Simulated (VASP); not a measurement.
# ScIr3 (Pm-3m) in VASP: a series of runs, part 2 of 2

VASP 6.6.1.

## Step 3: Single point, PBEsol

This run uses another cell than the first one, of 13.53 Å³/atom, 1.024 times its volume.

Input file INCAR:

```
PREC = Accurate
ENCUT = 520
EDIFF = 1E-6
ISMEAR = 1
SIGMA = 0.15
LREAL = F
LASPH = T
NELM = 80
ALGO = Normal
ISIF = 2
LWAVE = F
LCHARG = F
GGA = PS
NBANDS = 27
```

Input file KPOINTS:

```
regular mesh
0
Gamma
  7 7 7
```

Input file POSCAR:

```
ScIr3
1.0
    3.7821757476      0.0000000000      0.0000000000
    0.0000000000      3.7821757476      0.0000000000
    0.0000000000      0.0000000000      3.7821757476
Sc Ir
1 3
Direct
    0.0000000000      0.0000000000      0.0000000000
    0.0000000000      0.5000000000      0.5000000000
    0.5000000000      0.5000000000      0.0000000000
    0.5000000000      0.0000000000      0.5000000000
```

Potentials or basis: VASP PAW PBE potentials, release 64 (Sc_sv, Ir).

Run with:

```
$ cat potpaw_PBE.64/Sc_sv/POTCAR potpaw_PBE.64/Ir/POTCAR > POTCAR
$ mpirun -np 1 vasp_std > vasp.out
```

OUTCAR:

```text
PREC = Accurate
   ENCUT = 520
   EDIFF = 1E-6
   ISMEAR = 1
   LREAL = F
   LASPH = T
   NELM = 80
   ISIF = 2
   GGA = PS

 ion  position               nearest neighbor table
   1  0.000  0.000  0.000-   2 2.67   3 2.67   4 2.67   2 2.67   4 2.67   2 2.67   3 2.67   2 2.67
                             3 2.67   4 2.67   4 2.67   3 2.67
   2  0.000  0.500  0.500-   1 2.67   3 2.67   4 2.67   1 2.67   3 2.67   1 2.67   4 2.67   1 2.67
                             3 2.67   4 2.67   3 2.67   4 2.67
   3  0.500  0.500  0.000-   1 2.67   2 2.67   4 2.67   2 2.67   4 2.67   1 2.67   4 2.67   4 2.67
                             1 2.67   2 2.67   2 2.67   1 2.67
   4  0.500  0.000  0.500-   1 2.67   2 2.67   3 2.67   1 2.67   3 2.67   2 2.67   3 2.67   3 2.67
                             1 2.67   2 2.67   1 2.67   2 2.67

  LATTYP: Found a simple cubic cell.
 ALAT       =     3.7821757476

  Lattice vectors:

 A1 = (   3.7821757476,   0.0000000000,   0.0000000000)
 A2 = (   0.0000000000,   3.7821757476,   0.0000000000)
 A3 = (   0.0000000000,   0.0000000000,   3.7821757476)

Analysis of symmetry for initial positions (statically):
=====================================================================
 Subroutine PRICEL returns:
[... 173 lines left out ...]
 cond. band min:       9.5499018647   @ k =   0.4286   0.4286   0.4286
 fundamental gap:      0.0287615508
 Fermi energy:         9.5459491699

 k-point     1 :       0.0000    0.0000    0.0000
  band No.  band energies     occupation
      1     -38.0808      2.00000
      2     -16.9470      2.00000
      3     -16.9470      2.00000
      4     -16.9470      2.00000
      5      -0.3569      2.00000
      6       2.4589      2.00000
[... 589 lines left out ...]
     26      14.4384      0.00000
     27      15.0584      0.00000

------------------------ aborting loop because EDIFF is reached ----------------------------------------

  FORCE on cell =-STRESS in cart. coord.  units (eV):
  Direction    XX          YY          ZZ          XY          YZ          ZX
  --------------------------------------------------------------------------------------
  -------------------------------------------------------------------------------------
  Total       10.5867424     10.5867424     10.5867424      0.0000000     -0.0000000      0.0000000
  in kB      313.5074109    313.5074109    313.5074109      0.0000000     -0.0000000      0.0000000
  external PRESSURE =     313.5074109 kB  Pullay stress =       0.0000000 kB

 VOLUME and BASIS-vectors are now :
 -----------------------------------------------------------------------------
  energy-cutoff  :      520.00
  volume of cell :       54.10
      direct lattice vectors                 reciprocal lattice vectors
     3.782175748  0.000000000  0.000000000     0.264398078  0.000000000  0.000000000
     0.000000000  3.782175748  0.000000000     0.000000000  0.264398078  0.000000000
     0.000000000  0.000000000  3.782175748     0.000000000  0.000000000  0.264398078

 POSITION                                       TOTAL-FORCE (eV/Angst)
 -----------------------------------------------------------------------------------
      0.00000      0.00000      0.00000         0.000000      0.000000      0.000000
      0.00000      1.89109      1.89109         0.000000      0.000000      0.000000
      1.89109      1.89109      0.00000         0.000000      0.000000      0.000000
      1.89109      0.00000      1.89109         0.000000      0.000000      0.000000
 -----------------------------------------------------------------------------------
    total drift:                                0.000000      0.000000      0.000000

  FREE ENERGIE OF THE ION-ELECTRON SYSTEM (eV)
  ---------------------------------------------------
  free  energy   TOTEN  =       -37.9881877355 eV

  energy  without entropy=      -37.9840115459  energy(sigma->0) =      -37.98679567
```

OSZICAR:

```text
N       E                     dE             d eps       ncg     rms          rms(c)
DAV:   1     0.403648622800E+03    0.40365E+03   -0.16876E+04  1080   0.152E+03
DAV:   2    -0.922900164356E+01   -0.41288E+03   -0.40038E+03  1080   0.468E+02
DAV:   3    -0.389092126800E+02   -0.29680E+02   -0.27629E+02  1567   0.129E+02
DAV:   4    -0.404053332589E+02   -0.14961E+01   -0.14708E+01  1600   0.334E+01
DAV:   5    -0.404313017724E+02   -0.25969E-01   -0.25952E-01  1440   0.374E+00    0.307E+01
DAV:   6    -0.384339729114E+02    0.19973E+01   -0.45047E+00  1346   0.186E+01    0.114E+01
DAV:   7    -0.380845633537E+02    0.34941E+00   -0.16070E+00  1682   0.176E+01    0.404E+00
DAV:   8    -0.380008112432E+02    0.83752E-01   -0.27215E-01  1728   0.519E+00    0.138E+00
DAV:   9    -0.379918969595E+02    0.89143E-02   -0.96742E-03  1637   0.942E-01    0.836E-01
DAV:  10    -0.379881673418E+02    0.37296E-02   -0.33412E-03  1204   0.660E-01    0.671E-02
DAV:  11    -0.379881870517E+02   -0.19710E-04   -0.14243E-04  1618   0.101E-01    0.225E-02
DAV:  12    -0.379881877355E+02   -0.68382E-06   -0.78755E-06  1448   0.262E-02
   1 F= -.37988188E+02 E0= -.37986796E+02  d E =-.417619E-02
```

It took 25 s on 1 thread of Intel Xeon Platinum 8259CL at 2.50GHz (Skylake/Cascade Lake), shared host; peak memory 0.17 GiB.

Results:

```yaml
Free_energy: -37.9882 eV
Pressure: 31.4 GPa
Band_gap_on_the_k_mesh: zero (band 19 reaches 11.99 eV, above the bottom of band 20 at 9.10 eV)
```

Levels at points of the mesh, in eV from the Fermi level:
| k point | band 15 | band 16 | band 17 | band 18 | band 19 | band 20 | band 21 | band 22 | band 23 | band 24 |
| --- | --- | --- | --- | --- | --- | --- | --- | --- | --- | --- |
| (0.00, 0.00, 0.00) | 0.23 | 0.23 | 1.83 | 2.45 | 2.45 | 2.45 | 3.30 | 3.30 | 3.30 | 4.99 |

Caveat: the PAW data sets were made with another functional, which shifts forces and pressure a little; spin-orbit coupling is left out, which moves the levels of the heavy elements.
